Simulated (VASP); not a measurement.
# VSe2 in VASP: notebook

The runs below take VSe2 through band structure, with PBE+D3(BJ), r2SCAN.

All numbers are computed with VASP 6.6.1; they aren't measurements. Logs are shortened: lines on timing, memory, paths and dates and some standing lists are left out, and cuts for length are marked.

### 1 Starting point

The cell holds a slab with vacuum, 6 atoms: a = 3.294 Å, b = 3.294 Å, c = 27.201 Å, α = 90.00°, β = 90.00°, γ = 120.00°.

### 2 Band structure, PBE+D3(BJ), collinear spin, ferromagnetic start

Contents of INCAR:

```
SYSTEM = VSe2
ALGO = Normal
AMIX = 0.2
AMIX_MAG = 0.8
BMIX = 1E-4
BMIX_MAG = 1E-4
DIPOL = 0.5 0.5 0.500
EDIFF = 1E-6
ENCUT = 520
GGA = PE
IDIPOL = 3
ISIF = 2
ISMEAR = 0
ISPIN = 2
IVDW = 12
KPAR = 4
LASPH = .TRUE.
LCHARG = .FALSE.
LDIPOL = .TRUE.
LMAXMIX = 4
LORBIT = 11
LREAL = .FALSE.
LVACPOTAV = .TRUE.
LVHAR = .TRUE.
LWAVE = .FALSE.
MAGMOM = 0 0 0 0 2 2
NBANDS = 38
NELM = 150
PREC = Accurate
SIGMA = 0.03
```

Contents of KPOINTS:

```
k-points
0
G
  12 12 1
  0 0 0
```

Contents of POSCAR:

```
VSe2                                    
1.0
    3.2943667993      0.0000000000      0.0000000000
   -1.6471833996      2.8530053379      0.0000000000
    0.0000000000      0.0000000000     27.2010000000
  Se              V             
     4     2
Direct
     0.6666666699999979    0.3333333300000021    0.3316634047192483
     0.3333333300000021    0.6666666699999979    0.4479048444607613
     0.6666666699999979    0.3333333300000021    0.5520951555392387
     0.3333333300000021    0.6666666699999979    0.6683365952807517
     1.0000000000000000    1.0000000000000000    0.3902275568126667
     1.0000000000000000    0.0000000000000000    0.6097724431873333
```

Contents of KPOINTS_OPT:

```
explicit points
67
Reciprocal
 0.0000000000  0.0000000000  0.0000000000 1
 0.0357142900  0.0000000000  0.0000000000 1
 0.0714285700  0.0000000000  0.0000000000 1
 0.1071428600  0.0000000000  0.0000000000 1
 0.1428571400  0.0000000000  0.0000000000 1
 0.1785714300  0.0000000000  0.0000000000 1
 0.2142857100  0.0000000000  0.0000000000 1
 0.2500000000  0.0000000000  0.0000000000 1
 0.2857142900  0.0000000000  0.0000000000 1
 0.3214285700  0.0000000000  0.0000000000 1
 0.3571428600  0.0000000000  0.0000000000 1
 0.3928571400  0.0000000000  0.0000000000 1
 0.4285714300  0.0000000000  0.0000000000 1
 0.4642857100  0.0000000000  0.0000000000 1
 0.5000000000  0.0000000000  0.0000000000 1
 0.4791666700  0.0416666700  0.0000000000 1
 0.4583333300  0.0833333300  0.0000000000 1
 0.4375000000  0.1250000000  0.0000000000 1
 0.4166666700  0.1666666700  0.0000000000 1
 0.3958333300  0.2083333300  0.0000000000 1
 0.3750000000  0.2500000000  0.0000000000 1
 0.3541666700  0.2916666700  0.0000000000 1
 0.3333333300  0.3333333300  0.0000000000 1
 0.3137254900  0.3137254900  0.0000000000 1
 0.2941176500  0.2941176500  0.0000000000 1
 0.2745098000  0.2745098000  0.0000000000 1
 0.2549019600  0.2549019600  0.0000000000 1
 0.2352941200  0.2352941200  0.0000000000 1
 0.2156862700  0.2156862700  0.0000000000 1
 0.1960784300  0.1960784300  0.0000000000 1
 0.1764705900  0.1764705900  0.0000000000 1
 0.1568627500  0.1568627500  0.0000000000 1
 0.1372549000  0.1372549000  0.0000000000 1
 0.1176470600  0.1176470600  0.0000000000 1
 0.0980392200  0.0980392200  0.0000000000 1
 0.0784313700  0.0784313700  0.0000000000 1
 0.0588235300  0.0588235300  0.0000000000 1
 0.0392156900  0.0392156900  0.0000000000 1
 0.0196078400  0.0196078400  0.0000000000 1
 0.0000000000  0.0000000000  0.0000000000 1
 0.0000000000  0.0000000000  0.0000000000 1
 0.0064075800 -0.0032037900  0.0000000000 1
-0.0064075800  0.0032037900  0.0000000000 1
 0.0186887700 -0.0093443800  0.0000000000 1
-0.0186887700  0.0093443800  0.0000000000 1
 0.0000000000  0.0055491300  0.0000000000 1
-0.0000000000 -0.0055491300  0.0000000000 1
 0.0000000000  0.0161849500  0.0000000000 1
-0.0000000000 -0.0161849500  0.0000000000 1
 0.5000000000  0.0000000000  0.0000000000 1
 0.5064075800 -0.0032037900  0.0000000000 1
 0.4935924200  0.0032037900  0.0000000000 1
 0.5186887700 -0.0093443800  0.0000000000 1
 0.4813112300  0.0093443800  0.0000000000 1
 0.5000000000  0.0055491300  0.0000000000 1
 0.5000000000 -0.0055491300  0.0000000000 1
 0.5000000000  0.0161849500  0.0000000000 1
 0.5000000000 -0.0161849500  0.0000000000 1
 0.3333333300  0.3333333300  0.0000000000 1
 0.3397409100  0.3301295400  0.0000000000 1
 0.3269257500  0.3365371200  0.0000000000 1
 0.3520221000  0.3239889500  0.0000000000 1
 0.3146445600  0.3426777100  0.0000000000 1
 0.3333333300  0.3388824600  0.0000000000 1
 0.3333333300  0.3277842000  0.0000000000 1
 0.3333333300  0.3495182800  0.0000000000 1
 0.3333333300  0.3171483800  0.0000000000 1
```

Potentials or basis: VASP PAW PBE potentials, release 64 (Se, V_sv).

Run with:

```bash
$ cat potpaw_PBE.64/Se/POTCAR potpaw_PBE.64/V_sv/POTCAR > POTCAR
$ mpirun -np 4 vasp_std > vasp.out
```

OUTCAR:

```text
SYSTEM = VSe2
   AMIX = 0.2
   AMIX_MAG = 0.8
   EDIFF = 1E-6
   ENCUT = 520
   GGA = PE
   ISIF = 2
   ISMEAR = 0
   ISPIN = 2
   IVDW = 12
   LASPH = .TRUE.
   LORBIT = 11
   LREAL = .FALSE.
   NELM = 150
   PREC = Accurate
 IVDW          = 12

 ion  position               nearest neighbor table
   1  0.667  0.333  0.332-   5 2.48   5 2.48   5 2.48
   2  0.333  0.667  0.448-   5 2.47   5 2.47   5 2.47
   3  0.667  0.333  0.552-   6 2.47   6 2.47   6 2.47
   4  0.333  0.667  0.668-   6 2.48   6 2.48   6 2.48
   5  0.000  0.000  0.390-   2 2.47   2 2.47   2 2.47   1 2.48   1 2.48   1 2.48
   6  0.000  0.000  0.610-   3 2.47   3 2.47   3 2.47   4 2.48   4 2.48   4 2.48

  LATTYP: Found a hexagonal cell.
 ALAT       =     3.2943667993
 C/A-ratio  =     8.2568219197

  Lattice vectors:

 A1 = (   3.2943667993,   0.0000000000,   0.0000000000)
 A2 = (  -1.6471833996,   2.8530053379,   0.0000000000)
 A3 = (   0.0000000000,   0.0000000000,  27.2010000000)

Analysis of symmetry for initial positions (statically):
=====================================================================
 Subroutine PRICEL returns:
 Original cell was already a primitive cell.

 Routine SETGRP: Setting up the symmetry group for a
 hexagonal supercell.

 Subroutine GETGRP returns: Found 12 space group operations
 (whereof 12 operations were pure point group operations)
 out of a pool of 24 trial point group operations.

The static configuration has the point symmetry D_3d.

Analysis of symmetry for dynamics (positions and initial velocities):
=====================================================================
 Subroutine PRICEL returns:
 Original cell was already a primitive cell.

 Routine SETGRP: Setting up the symmetry group for a
 hexagonal supercell.

 Subroutine GETGRP returns: Found 12 space group operations
 (whereof 12 operations were pure point group operations)
 out of a pool of 24 trial point group operations.

The dynamic configuration has the point symmetry D_3d.

Analysis of structural, dynamic, and magnetic symmetry:
=====================================================================
 Subroutine PRICEL returns:
 Original cell was already a primitive cell.

 Routine SETGRP: Setting up the symmetry group for a
 hexagonal supercell.

 Subroutine GETGRP returns: Found 12 space group operations
 (whereof 12 operations were pure point group operations)
 out of a pool of 24 trial point group operations.

The overall configuration has the point symmetry D_3d.

 Subroutine INISYM returns: Found 12 space group operations
 (whereof 12 operations are pure point group operations),
 and found     1 'primitive' translations

----------------------------------------------------------------------------------------

                                     Primitive cell

  volume of cell :     255.6580

  direct lattice vectors                    reciprocal lattice vectors
     3.294366799  0.000000000  0.000000000     0.303548470  0.175253791  0.000000000
    -1.647183400  2.853005338  0.000000000     0.000000000  0.350507581  0.000000000
     0.000000000  0.000000000 27.201000000     0.000000000  0.000000000  0.036763354

  length of vectors
     3.294366799  3.294366800 27.201000000     0.350507581  0.350507581  0.036763354

  position of ions in fractional coordinates (direct lattice)
     0.666666670  0.333333330  0.331663405
     0.333333330  0.666666670  0.447904844
     0.666666670  0.333333330  0.552095156
     0.333333330  0.666666670  0.668336595
     0.000000000  0.000000000  0.390227557
     0.000000000  0.000000000  0.609772443

[... 67 lines left out ...]
   ICHARG =      2    charge: 1-file 2-atom 10-const
   ISPIN  =      2    spin polarized calculation?
   LNONCOLLINEAR =      F non collinear calculations
   LSORBIT =      F    spin-orbit coupling
   LASPH  =      T    aspherical Exc in radial PAW
   ENCUT  =  520.0 eV  38.22 Ry    6.18 a.u.   6.13  6.13 50.58*2*pi/ulx,y,z
   NELM   =    150;   NELMIN=  2; NELMDL= -5     # of ELM steps
   EDIFF  = 0.1E-05   stopping-criterion for ELM
   LREAL  =      F    real-space projection
   EDIFFG = 0.1E-04   stopping-criterion for IOM
   NSW    =      0    number of steps for IOM
   IBRION =     -1    ionic relax: 0-MD 1-quasi-New 2-CG
   NFREE  =      0    steps in history (QN), initial steepest desc. (CG)
   ISIF   =      2    stress and relaxation
   ISYM   =      2    0-nonsym 1-usesym 2-fastsym
   POTIM  = 0.5000    time-step for ionic-motion
   TEBEG  =    0.0;   TEEND  =   0.0 temperature during run
   PSTRESS=    0.0 pullay stress
   NELECT =      50.0000    total number of electrons
   NUPDOWN=      -1.0000    fix difference up-down
   EMIN   =  10.00;   EMAX   =-10.00  energy-range for DOS
   EFERMI =   0.00;   METHOD = LEGACY
   ISMEAR =     0;   SIGMA  =   0.03  broadening in eV -4-tet -1-fermi 0-gaus
   EFERMI_NEDOS =   21; number of points for ismear=-14 and -15
   IALGO  =     38    algorithm
   IMIX   =      4    mixing-type and parameters
     AMIX     =   0.20;   BMIX     =  0.00
     AMIX_MAG =   0.80;   BMIX_MAG =  0.00
  volume/ion in A,a.u.               =      42.61       287.54
  Fermi-wavevector in a.u.,A,eV,Ry     =   0.950266  1.795742 12.286126  0.903005
  Thomas-Fermi vector in A             =   2.078626
   LORBIT       =     11    0 simple, 1 ext, 2 COOP (PROOUT), +10 PAW based schemes
   GGA     = PE    functional components
   LHFCALC =     F    Hartree Fock is set to
   AEXX    =    0.0000 exact exchange contribution
   IVDW    =    12    specifies the selected vdW correction
   LEPSILON=     F    determine dielectric tensor
   LRPA    =     F    only Hartree local field effects (RPA)
 spin polarized calculation
 Gauss-broadening in eV      SIGMA  =   0.03
  energy-cutoff  :      520.00
  volume of cell :      255.66
 maximum number of plane-waves:      6932
 NGX is ok and might be reduce to    28
   NGX = 13   NGY = 13   NGZ =101

 dipolmoment           0.000000      0.000000     -0.000000 electrons x Angstroem

 number of electron      50.0000001 magnetization       0.9694036

 dipolmoment           0.000000      0.000000      0.000000 electrons x Angstroem

 Free energy of the ion-electron system (eV)
  ---------------------------------------------------
  ext. energy  EPLUGINS =         0.00000000
  ---------------------------------------------------
  free energy    TOTEN  =       -36.08054074 eV

  energy without entropy =      -36.07921468  energy(sigma->0) =      -36.07987771

 E-fermi :  -0.0888     XC(G=0):  -5.1647

 val. band max:       -0.1127025642   @ k =   0.2500   0.0833   0.0000
 cond. band min:      -0.0808740679   @ k =   0.0833  -0.0000   0.0000
 fundamental gap:      0.0318284963
 Fermi energy:        -0.0888139710

 spin component 1

 k-point     1 :       0.0000    0.0000    0.0000
  band No.  band energies     occupation
      1     -65.0016      1.00000
      2     -65.0015      1.00000
      3     -38.8400      1.00000
      4     -38.8400      1.00000
      5     -38.8400      1.00000
      6     -38.8400      1.00000
[... 749 lines left out ...]
     36       6.8758      0.00000
     37       6.8758      0.00000
 Fermi energy:        -0.0888139710

 spin component 2

 k-point     1 :       0.0000    0.0000    0.0000
  band No.  band energies     occupation
      1     -64.5031      1.00000
      2     -64.5031      1.00000
      3     -38.3605      1.00000
      4     -38.3605      1.00000
      5     -38.3605      1.00000
      6     -38.3605      1.00000
[... 749 lines left out ...]
     36       6.9773      0.00000
     37       7.0103      0.00000
 [bands above 37 left out]

------------------------ aborting loop because EDIFF is reached ----------------------------------------

 Edisp (eV)   -2.36998

 E8    (eV) :    -1.0502

  FORCE on cell =-STRESS in cart. coord.  units (eV):
  Direction    XX          YY          ZZ          XY          YZ          ZX
  --------------------------------------------------------------------------------------
  -------------------------------------------------------------------------------------
  Total       0.02599     0.02599    -0.00192     0.00000    -0.00000     0.00000
  in kB       0.16290     0.16290    -0.01203     0.00000    -0.00000     0.00000
  external pressure =        0.10 kB  Pullay stress =        0.00 kB

 VOLUME and BASIS-vectors are now :
 -----------------------------------------------------------------------------
  energy-cutoff  :      520.00
  volume of cell :      255.66
      direct lattice vectors                 reciprocal lattice vectors
     3.294366799  0.000000000  0.000000000     0.303548470  0.175253791  0.000000000
    -1.647183400  2.853005338  0.000000000     0.000000000  0.350507581  0.000000000
     0.000000000  0.000000000 27.201000000     0.000000000  0.000000000  0.036763354

 POSITION                                       TOTAL-FORCE (eV/Angst)
 -----------------------------------------------------------------------------------
      1.64718      0.95100      9.02158        -0.000000      0.000000     -0.001031
     -0.00000      1.90200     12.18346        -0.000000      0.000000      0.002446
      1.64718      0.95100     15.01754         0.000000     -0.000000     -0.002446
     -0.00000      1.90200     18.17942         0.000000     -0.000000      0.001031
      0.00000      0.00000     10.61458        -0.000000      0.000000      0.000211
      0.00000      0.00000     16.58642        -0.000000     -0.000000     -0.000211
 -----------------------------------------------------------------------------------
    total drift:                               -0.000000     -0.000000      0.000000

  FREE ENERGIE OF THE ION-ELECTRON SYSTEM (eV)
  ---------------------------------------------------
  free  energy   TOTEN  =       -38.4505237185 eV

  energy  without entropy=      -38.4491976606  energy(sigma->0) =      -38.44986069

 vacuum level on the upper side and lower side of the slab         4.900         4.900

 total charge

# of ion       s       p       d       tot
------------------------------------------
    1        1.482   2.319   0.051   3.852
    2        1.483   2.326   0.057   3.866
    3        1.483   2.326   0.057   3.866
    4        1.482   2.319   0.051   3.852
    5        2.241   6.220   3.057  11.518
    6        2.241   6.220   3.057  11.518
--------------------------------------------------
tot         10.412  21.730   6.330  38.472

 magnetization (x)

# of ion       s       p       d       tot
------------------------------------------
    1       -0.001  -0.034   0.003  -0.032
    2        0.000  -0.028   0.003  -0.025
    3        0.000  -0.028   0.003  -0.025
    4       -0.001  -0.034   0.003  -0.032
    5        0.006   0.004   0.489   0.500
    6        0.006   0.004   0.489   0.500
--------------------------------------------------
tot          0.010  -0.114   0.989   0.885
```

Wall time 9.1 min (4 MPI ranks of AMD EPYC 7R13 (Zen 3), shared host); peak memory 0.68 GiB.

Results:

```
Free energy                                           : -38.4505 eV
Band gap along the path                               : none (metal or under the smearing width)
Net moment                                            : 0.97 μB per cell
Site moments                                          : Se -0.03; V +0.50 μB
Valence electrons inside the program's atomic spheres : Se 3.85, 3.87; V 11.52
Dispersion energy per atom                            : -0.395 eV
Work function of the upper face                       : 4.99 eV
Work function of the lower face                       : 4.99 eV
```

Forces on the atoms (eV/Å):
```
Se   0.000  0.000 -0.001
Se   0.000  0.000  0.002
Se   0.000  0.000 -0.002
Se   0.000  0.000  0.001
V    0.000  0.000  0.000
V    0.000  0.000  0.000
```

### 3 Band structure, r2SCAN, collinear spin, ferromagnetic start

Contents of INCAR:

```
SYSTEM = VSe2
ALGO = All
AMIN = 0.01
AMIX = 0.2
AMIX_MAG = 0.8
BMIX = 1E-4
BMIX_MAG = 1E-4
DIPOL = 0.5 0.5 0.500
EDIFF = 1E-6
ENCUT = 520
IDIPOL = 3
ISIF = 2
ISMEAR = 0
ISPIN = 2
KPAR = 4
LASPH = .TRUE.
LCHARG = .FALSE.
LDIPOL = .TRUE.
LMAXMIX = 4
LMIXTAU = .TRUE.
LORBIT = 11
LREAL = .FALSE.
LVACPOTAV = .TRUE.
LVHAR = .TRUE.
LWAVE = .FALSE.
MAGMOM = 0 0 0 0 2 2
METAGGA = R2SCAN
NBANDS = 38
NELM = 120
PREC = Accurate
SIGMA = 0.03
```

KPOINTS is that of step 2.

POSCAR is that of step 2.

KPOINTS_OPT is that of step 2.

Potentials or basis: VASP PAW PBE potentials, release 64 (Se, V_sv).

Run with:

```bash
$ cat potpaw_PBE.64/Se/POTCAR potpaw_PBE.64/V_sv/POTCAR > POTCAR
$ mpirun -np 4 vasp_std > vasp.out
```

Run time: 50 min. Hardware: 4 MPI ranks of AMD EPYC 7R13 (Zen 3), shared host; peak memory 1 GiB.

It converged, with:

```
Free energy                                           : -90.2741 eV
Largest force                                         : 0.233 eV/Å
Band gap along the path                               : none (metal or under the smearing width)
Net moment                                            : 1.82 μB per cell
Site moments                                          : Se -0.11, -0.10; V +1.08 μB
Valence electrons inside the program's atomic spheres : Se 3.91, 3.93; V 11.48
Work function of the upper face                       : 5.02 eV
Work function of the lower face                       : 5.02 eV
```

Forces on the atoms (eV/Å):
```
Se   0.000  0.000  0.093
Se   0.000  0.000 -0.233
Se   0.000  0.000  0.233
Se   0.000  0.000 -0.093
V    0.000  0.000 -0.145
V    0.000  0.000  0.145
```

Levels at points of the mesh, in eV from the Fermi level:
Spin up:
```tsv
k point	band 23	band 24	band 25	band 26	band 27	band 28	band 29	band 30
(0.00, 0.00, 0.00)	-0.93	-0.93	-0.78	-0.07	0.79	0.79	0.93	0.93
(0.50, 0.00, 0.00)	-1.56	-1.31	-1.28	-1.04	0.12	0.12	0.66	0.67
```
Spin down:
| k point | band 20 | band 21 | band 22 | band 23 | band 24 | band 25 | band 26 | band 27 | band 28 | band 29 |
| --- | --- | --- | --- | --- | --- | --- | --- | --- | --- | --- |
| (0.00, 0.00, 0.00) | -1.57 | 0.51 | 0.57 | 0.57 | 0.68 | 0.68 | 0.69 | 0.69 | 0.71 | 0.71 |
| (0.50, 0.00, 0.00) | -2.83 | -2.69 | -2.28 | -1.42 | -1.18 | -0.29 | -0.11 | 1.69 | 1.70 | 2.20 |

Caveat: the PAW data sets were made with another functional, which shifts forces and pressure a little.
